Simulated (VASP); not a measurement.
# LaCu2 (P6/mmm) in VASP: notebook

The runs below take LaCu2 through single point, with LDA, r2SCAN.

All numbers are computed with VASP 6.6.1; they aren't measurements. Logs are shortened: lines on timing, memory, paths and dates and some standing lists are left out, and cuts for length are marked.

## (1) The cell of the first run

Symmetry: P6/mmm, No. 191, hexagonal system. The conventional cell has a = 4.345 Å, b = 4.345 Å, c = 3.819 Å, α = 90.00°, β = 90.00°, γ = 120.00°. La (site symmetry 6/mmm) has 12 Cu at 3.15 Å and 2 La at 3.82 Å within 4.1 Å. Within 3.3 Å of Cu (site symmetry -6m2) lie 3 Cu at 2.51 Å and 6 La at 3.15 Å.

## (2) Single point, LDA

The input, INCAR:

```
ALGO     = Normal         # electronic algorithm
EDIFF    = 1E-6           # SCF threshold, eV
ENCUT    = 600            # plane-wave cutoff, eV
GGA      = CA             # functional
GGA_COMPAT= False        
ISIF     = 2              # what is computed and relaxed
ISMEAR   = -1             # smearing method
LASPH    = True           # aspherical terms in the spheres
LCHARG   = True           # write CHGCAR
LELF     = True           # ELF
LMAXMIX  = 6              # l up to which the mixer works
LREAL    = False          # projectors in reciprocal space
LVHAR    = True         
LWAVE    = False          # write WAVECAR
NBANDS   = 24             # bands
NELM     = 200            # most SCF steps
PREC     = Accurate       # precision mode
SIGMA    = 0.05           # smearing width, eV
```

The input, KPOINTS:

```
k-points
0
Gamma
  7 7 7
```

The input, POSCAR:

```
LaCu2
1.0
    4.3450000000      0.0000000000      0.0000000000
   -2.1725000000      3.7628803794      0.0000000000
    0.0000000000      0.0000000000      3.8190000000
La Cu
1 2
Direct
    0.0000000000      0.0000000000      0.0000000000
    0.3333333333      0.6666666667      0.5000000000
    0.6666666667      0.3333333333      0.5000000000
```

Potentials or basis: VASP PAW LDA potentials, release 64 (La, Cu).

The run is started by

```
cat potpaw_LDA.64/La/POTCAR potpaw_LDA.64/Cu/POTCAR > POTCAR
mpirun -np 1 vasp_std > vasp.out
```

OUTCAR:

```text
EDIFF = 1E-6
   ENCUT = 600
   GGA = CA
   ISIF = 2
   ISMEAR = -1
   LASPH = True
   LREAL = False
   NELM = 200
   PREC = Accurate

 ion  position               nearest neighbor table
   1  0.000  0.000  0.000-   2 3.15   3 3.15   2 3.15   3 3.15   2 3.15   2 3.15   3 3.15   3 3.15
                             3 3.15   3 3.15   2 3.15   2 3.15
   2  0.333  0.667  0.500-   3 2.51   3 2.51   3 2.51   1 3.15   1 3.15   1 3.15   1 3.15   1 3.15
                             1 3.15
   3  0.667  0.333  0.500-   2 2.51   2 2.51   2 2.51   1 3.15   1 3.15   1 3.15   1 3.15   1 3.15
                             1 3.15

  LATTYP: Found a hexagonal cell.
 ALAT       =     4.3450000000
 C/A-ratio  =     0.8789413119

  Lattice vectors:

 A1 = (   4.3450000000,   0.0000000000,   0.0000000000)
 A2 = (  -2.1725000000,   3.7628803794,   0.0000000000)
 A3 = (   0.0000000000,   0.0000000000,   3.8190000000)

Analysis of symmetry for initial positions (statically):
=====================================================================
 Subroutine PRICEL returns:
 Original cell was already a primitive cell.

 Routine SETGRP: Setting up the symmetry group for a
 hexagonal supercell.

 Subroutine GETGRP returns: Found 24 space group operations
 (whereof 24 operations were pure point group operations)
 out of a pool of 24 trial point group operations.

The static configuration has the point symmetry D_6h.

Analysis of symmetry for dynamics (positions and initial velocities):
=====================================================================
 Subroutine PRICEL returns:
 Original cell was already a primitive cell.

 Routine SETGRP: Setting up the symmetry group for a
 hexagonal supercell.

 Subroutine GETGRP returns: Found 24 space group operations
 (whereof 24 operations were pure point group operations)
 out of a pool of 24 trial point group operations.

The dynamic configuration has the point symmetry D_6h.

 Subroutine INISYM returns: Found 24 space group operations
 (whereof 24 operations are pure point group operations),
 and found     1 'primitive' translations

----------------------------------------------------------------------------------------

                                     Primitive cell

  volume of cell :      62.4396

  direct lattice vectors                    reciprocal lattice vectors
     4.345000000  0.000000000  0.000000000     0.230149597  0.132876932  0.000000000
    -2.172500000  3.762880379  0.000000000     0.000000000  0.265753864  0.000000000
     0.000000000  0.000000000  3.819000000     0.000000000  0.000000000  0.261848651

  length of vectors
     4.345000000  4.345000000  3.819000000     0.265753864  0.265753864  0.261848651

  position of ions in fractional coordinates (direct lattice)
     0.000000000  0.000000000  0.000000000
     0.333333333  0.666666667  0.500000000
     0.666666667  0.333333333  0.500000000

  ion indices of the primitive-cell ions
   primitive index   ion index
                 1           1
                 2           2
                 3           3

----------------------------------------------------------------------------------------

 KPOINTS: k-points

Automatic generation of k-mesh.
 Grid dimensions read from file:
 generate k-points for:    7    7    7

 Generating k-lattice:

  Cartesian coordinates                     Fractional coordinates (reciprocal lattice)
     0.032878514  0.018982419  0.000000000     0.142857143  0.000000000  0.000000000
     0.000000000  0.037964838  0.000000000     0.000000000  0.142857143  0.000000000
     0.000000000  0.000000000  0.037406950     0.000000000  0.000000000  0.142857143

  Length of vectors
     0.037964838  0.037964838  0.037406950

  Shift w.r.t. Gamma in fractional coordinates (k-lattice)
     0.000000000  0.000000000  0.000000000

 Subroutine IBZKPT returns following result:
 ===========================================

 Found     32 irreducible k-points:

 Following reciprocal coordinates:
            Coordinates               Weight
  0.000000  0.000000  0.000000      1.000000
  0.142857  0.000000  0.000000      6.000000
  0.285714  0.000000  0.000000      6.000000
  0.428571  0.000000  0.000000      6.000000
  0.142857  0.142857  0.000000      6.000000
  0.285714  0.142857  0.000000     12.000000
[... 16 lines left out ...]
  0.428571  0.142857  0.285714     12.000000
  0.285714  0.285714  0.285714     12.000000
 [... further k-points ...]
   k-points           NKPTS =     32   k-points in BZ     NKDIM =     32   number of bands    NBANDS=     24
   number of dos      NEDOS =    301   number of ions     NIONS =      3
   total plane-waves  NPLWV =  41472
   dimension x,y,z NGX =    36 NGY =   36 NGZ =   32
   dimension x,y,z NGXF=    72 NGYF=   72 NGZF=   64
   ions per type =               1   2
   NGX,Y,Z   is equivalent  to a cutoff of  13.77, 13.77, 13.93 a.u.
   NGXF,Y,Z  is equivalent  to a cutoff of  27.55, 27.55, 27.86 a.u.
 SYSTEM =  unknown system
   PREC   = accura    normal or accurate (medium, high low for compatibility)
   ISTART =      0    job   : 0-new  1-cont  2-samecut
   ICHARG =      2    charge: 1-file 2-atom 10-const
   ISPIN  =      1    spin polarized calculation?
   LNONCOLLINEAR =      F non collinear calculations
   LSORBIT =      F    spin-orbit coupling
   LASPH  =      T    aspherical Exc in radial PAW
   ENCUT  =  600.0 eV  44.10 Ry    6.64 a.u.   8.68  8.68  7.63*2*pi/ulx,y,z
   NELM   =    200;   NELMIN=  2; NELMDL= -5     # of ELM steps
   EDIFF  = 0.1E-05   stopping-criterion for ELM
   LREAL  =      F    real-space projection
   EDIFFG = 0.1E-04   stopping-criterion for IOM
   NSW    =      0    number of steps for IOM
   IBRION =     -1    ionic relax: 0-MD 1-quasi-New 2-CG
   NFREE  =      0    steps in history (QN), initial steepest desc. (CG)
   ISIF   =      2    stress and relaxation
   ISYM   =      2    0-nonsym 1-usesym 2-fastsym
   POTIM  = 0.5000    time-step for ionic-motion
   TEBEG  =    0.0;   TEEND  =   0.0 temperature during run
   PSTRESS=    0.0 pullay stress
   NELECT =      33.0000    total number of electrons
   NUPDOWN=      -1.0000    fix difference up-down
   EMIN   =  10.00;   EMAX   =-10.00  energy-range for DOS
   EFERMI =   0.00;   METHOD = LEGACY
   ISMEAR =    -1;   SIGMA  =   0.05  broadening in eV -4-tet -1-fermi 0-gaus
   EFERMI_NEDOS =   21; number of points for ismear=-14 and -15
   IALGO  =     38    algorithm
   IMIX   =      4    mixing-type and parameters
     AMIX     =   0.40;   BMIX     =  1.00
     AMIX_MAG =   1.60;   BMIX_MAG =  1.00
  volume/ion in A,a.u.               =      20.81       140.45
  Fermi-wavevector in a.u.,A,eV,Ry     =   1.323608  2.501257 23.836581  1.751939
  Thomas-Fermi vector in A             =   2.453204
   LORBIT       =      0    0 simple, 1 ext, 2 COOP (PROOUT), +10 PAW based schemes
   GGA     = CA    functional components
   LHFCALC =     F    Hartree Fock is set to
   AEXX    =    0.0000 exact exchange contribution
   IVDW    =     0    specifies the selected vdW correction
   LEPSILON=     F    determine dielectric tensor
   LRPA    =     F    only Hartree local field effects (RPA)
 non-spin polarized calculation
  energy-cutoff  :      600.00
  volume of cell :       62.44
 maximum number of plane-waves:      2107
 NGX is ok and might be reduce to    36
   NGX = 17   NGY = 17   NGZ = 15

 number of electron      32.9999996 magnetization

 Free energy of the ion-electron system (eV)
  ---------------------------------------------------
  ext. energy  EPLUGINS =         0.00000000
  ---------------------------------------------------
  free energy    TOTEN  =       -15.35074680 eV

  energy without entropy =      -15.33147099  energy(sigma->0) =      -15.34110890

 E-fermi :   7.2351     XC(G=0): -10.9666

 val. band max:        7.1890038768   @ k =   0.4286   0.1429   0.1429
 cond. band min:       7.2690621568   @ k =   0.4286   0.0000   0.2857
 fundamental gap:      0.0800582801
 Fermi energy:         7.2350966230

 k-point     1 :       0.0000    0.0000    0.0000
  band No.  band energies     occupation
      1     -25.2949      2.00000
      2      -8.9283      2.00000
      3      -8.9283      2.00000
      4      -8.7828      2.00000
      5       0.8938      2.00000
      6       3.3812      2.00000
[... 16 lines left out ...]
     23       9.2976      0.00000
     24       9.2976      0.00000

 k-point     2 :       0.1429    0.0000    0.0000
  band No.  band energies     occupation
      1     -25.2902      2.00000
      2      -9.0033      2.00000
      3      -8.9431      2.00000
      4      -8.7769      2.00000
      5       1.2010      2.00000
      6       3.4781      2.00000
[... 16 lines left out ...]
     23       9.2678      0.00000
     24       9.3006      0.00000

 k-point     3 :       0.2857    0.0000    0.0000
  band No.  band energies     occupation
      1     -25.2796      2.00000
      2      -9.1646      2.00000
      3      -8.9761      2.00000
      4      -8.7637      2.00000
      5       2.0101      2.00000
      6       3.4494      2.00000
[... 16 lines left out ...]
     23       9.2004      0.00000
     24       9.3072      0.00000

 k-point     4 :       0.4286    0.0000    0.0000
  band No.  band energies     occupation
      1     -25.2710      2.00000
      2      -9.2874      2.00000
      3      -9.0022      2.00000
      4      -8.7530      2.00000
      5       2.9549      2.00000
      6       3.2723      2.00000
[... 16 lines left out ...]
     23       9.2480      0.00000
     24       9.3127      0.00000

 k-point     5 :       0.1429    0.1429    0.0000
  band No.  band energies     occupation
      1     -25.2825      2.00000
      2      -9.1101      2.00000
      3      -8.9781      2.00000
      4      -8.7674      2.00000
      5       1.7611      2.00000
      6       3.6206      2.00000
[... 16 lines left out ...]
     23       9.2149      0.00000
     24       9.3103      0.00000

 k-point     6 :       0.2857    0.1429    0.0000
  band No.  band energies     occupation
      1     -25.2729      2.00000
      2      -9.2296      2.00000
      3      -9.0297      2.00000
      4      -8.7554      2.00000
      5       2.6650      2.00000
      6       3.3494      2.00000
[... 16 lines left out ...]
     23       9.2360      0.00000
     24       9.3353      0.00000
[... 379 lines left out ...]
 k-point    21 :       0.1429    0.1429    0.2857
  band No.  band energies     occupation
      1     -25.2479      2.00000
      2      -9.2295      2.00000
      3      -9.0391      2.00000
      4      -8.9276      2.00000
      5       2.3427      2.00000
      6       3.6712      2.00000
[... 16 lines left out ...]
     23       9.2853      0.00000
     24       9.3083      0.00000

 k-point    22 :       0.2857    0.1429    0.2857
  band No.  band energies     occupation
      1     -25.2390      2.00000
      2      -9.2011      2.00000
      3      -9.1463      2.00000
      4      -8.9772      2.00000
      5       2.6910      2.00000
      6       3.5563      2.00000
[... 16 lines left out ...]
     23       9.2812      0.00000
     24       9.3350      0.00000

 k-point    23 :       0.4286    0.1429    0.2857
  band No.  band energies     occupation
      1     -25.2351      2.00000
      2      -9.1973      2.00000
      3      -9.1834      2.00000
      4      -8.9997      2.00000
      5       2.9854      2.00000
      6       3.3826      2.00000
[... 16 lines left out ...]
     23       9.2783      0.00000
     24       9.3167      0.00000

 k-point    24 :       0.2857    0.2857    0.2857
  band No.  band energies     occupation
      1     -25.2341      2.00000
      2      -9.1814      2.00000
      3      -9.1510      2.00000
      4      -9.0646      2.00000
      5       3.0883      2.00000
      6       3.4846      2.00000
[... 16 lines left out ...]
     23       9.2764      0.00000
     24       9.2894      0.00000

 [... further k-points ...]

------------------------ aborting loop because EDIFF is reached ----------------------------------------

  FORCE on cell =-STRESS in cart. coord.  units (eV):
  Direction    XX          YY          ZZ          XY          YZ          ZX
  --------------------------------------------------------------------------------------
  -------------------------------------------------------------------------------------
  Total       -2.6810416     -2.6810416     -1.7049357      0.0000000     -0.0000000      0.0000000
  in kB      -68.7945889    -68.7945889    -43.7480529      0.0000000     -0.0000000      0.0000000
  external PRESSURE =     -60.4457435 kB  Pullay stress =       0.0000000 kB

 VOLUME and BASIS-vectors are now :
 -----------------------------------------------------------------------------
  energy-cutoff  :      600.00
  volume of cell :       62.44
      direct lattice vectors                 reciprocal lattice vectors
     4.345000000  0.000000000  0.000000000     0.230149597  0.132876932  0.000000000
    -2.172500000  3.762880379  0.000000000     0.000000000  0.265753864  0.000000000
     0.000000000  0.000000000  3.819000000     0.000000000  0.000000000  0.261848651

 POSITION                                       TOTAL-FORCE (eV/Angst)
 -----------------------------------------------------------------------------------
      0.00000      0.00000      0.00000         0.000000      0.000000      0.000000
     -0.00000      2.50859      1.90950         0.000000      0.000000     -0.000000
      2.17250      1.25429      1.90950        -0.000000      0.000000      0.000000
 -----------------------------------------------------------------------------------
    total drift:                                0.000000      0.000000     -0.000000

  FREE ENERGIE OF THE ION-ELECTRON SYSTEM (eV)
  ---------------------------------------------------
  free  energy   TOTEN  =       -15.3507468027 eV

  energy  without entropy=      -15.3314709908  energy(sigma->0) =      -15.34110890
```

Run time: 30 s. Hardware: 1 thread of Intel Xeon 6975P-C (Granite Rapids), shared host; peak memory 0.21 GiB.

Results:

* Free energy: -15.3507 eV
* Pressure: -6.0 GPa
* Band gap on the k mesh: zero (an odd number of electrons rules out a gap without spin polarisation)

Stress tensor (GPa, compression positive):
```
-6.88  0.00  0.00
 0.00 -6.88  0.00
 0.00  0.00 -4.37
```

Levels at points of the mesh, in eV from the Fermi level:
```tsv
k point	band 12	band 13	band 14	band 15	band 16	band 17	band 18	band 19	band 20	band 21
(0.00, 0.00, 0.00)	-3.05	-2.82	-2.69	-2.69	0.23	0.23	0.52	1.52	1.67	1.87
```

Caveat: the cell stands under tension; spin-orbit coupling is left out, which moves the levels of the heavy elements.

## (3) Single point, r2SCAN

POSCAR is that of step 2.

The input, INCAR.step1:

```
SYSTEM = LaCu2
ALGO     = Normal         ! electronic algorithm
EDIFF    = 1E-5           ! SCF threshold, eV
ENCUT    = 660            ! plane-wave cutoff, eV
GGA      = PE             ! functional
GGA_COMPAT= .False.      
ISMEAR   = -1             ! smearing method
LASPH    = .True.         ! aspherical terms in the spheres
LCHARG   = .False.        ! write CHGCAR
LMAXMIX  = 6              ! l up to which the mixer works
LREAL    = .False.        ! projectors in reciprocal space
LWAVE    = .True.         ! write WAVECAR
NBANDS   = 24             ! bands
NELM     = 200            ! most SCF steps
PREC     = Accurate       ! precision mode
SIGMA    = 0.05           ! smearing width, eV
```

The input, INCAR.step2:

```
SYSTEM = LaCu2
ALGO     = Normal         ! electronic algorithm
EDIFF    = 1E-6           ! SCF threshold, eV
ENCUT    = 660            ! plane-wave cutoff, eV
GGA_COMPAT= .False.      
ISIF     = 2              ! what is computed and relaxed
ISMEAR   = -1             ! smearing method
ISTART   = 1            
LASPH    = .True.         ! aspherical terms in the spheres
LCHARG   = .False.        ! write CHGCAR
LMAXMIX  = 6              ! l up to which the mixer works
LMIXTAU  = .True.       
LREAL    = .False.        ! projectors in reciprocal space
LWAVE    = .False.        ! write WAVECAR
METAGGA  = R2SCAN         ! meta-GGA
NBANDS   = 24             ! bands
NELM     = 200            ! most SCF steps
PREC     = Accurate       ! precision mode
SIGMA    = 0.05           ! smearing width, eV
```

The input, KPOINTS:

```
k-points
0
Gamma
  7 7 7
  0 0 0
```

Potentials or basis: VASP PAW PBE potentials, release 64 (La, Cu).

The run is started by

```
cat potpaw_PBE.64/La/POTCAR potpaw_PBE.64/Cu/POTCAR > POTCAR
cp INCAR.step1 INCAR
mpirun -np 1 vasp_std > vasp.out
cp INCAR.step2 INCAR
mpirun -np 1 vasp_std > vasp.out
```

Wall time 99 s (1 thread of Intel Xeon 6975P-C (Granite Rapids), shared host); peak memory 0.26 GiB.

It converged, with:

| Quantity | Value |
| --- | --- |
| Free energy | -51.9954 eV |
| Pressure | -0.8 GPa |
| Band gap on the k mesh | zero (an odd number of electrons rules out a gap without spin polarisation) |

Stress tensor (GPa, compression positive):
```
-1.44  0.00  0.00
 0.00 -1.44  0.00
 0.00  0.00  0.40
```

Levels at points of the mesh, in eV from the Fermi level:
```tsv
k point	band 13	band 14	band 15	band 16	band 17	band 18	band 19	band 20
(0.00, 0.00, 0.00)	-2.92	-2.78	-2.78	0.26	0.26	0.70	1.91	2.05
```

Caveat: the PAW data sets were made with another functional, which shifts forces and pressure a little; spin-orbit coupling is left out, which moves the levels of the heavy elements.

The gap in the log of VASP goes by the Fermi energy; the results here count the filled bands.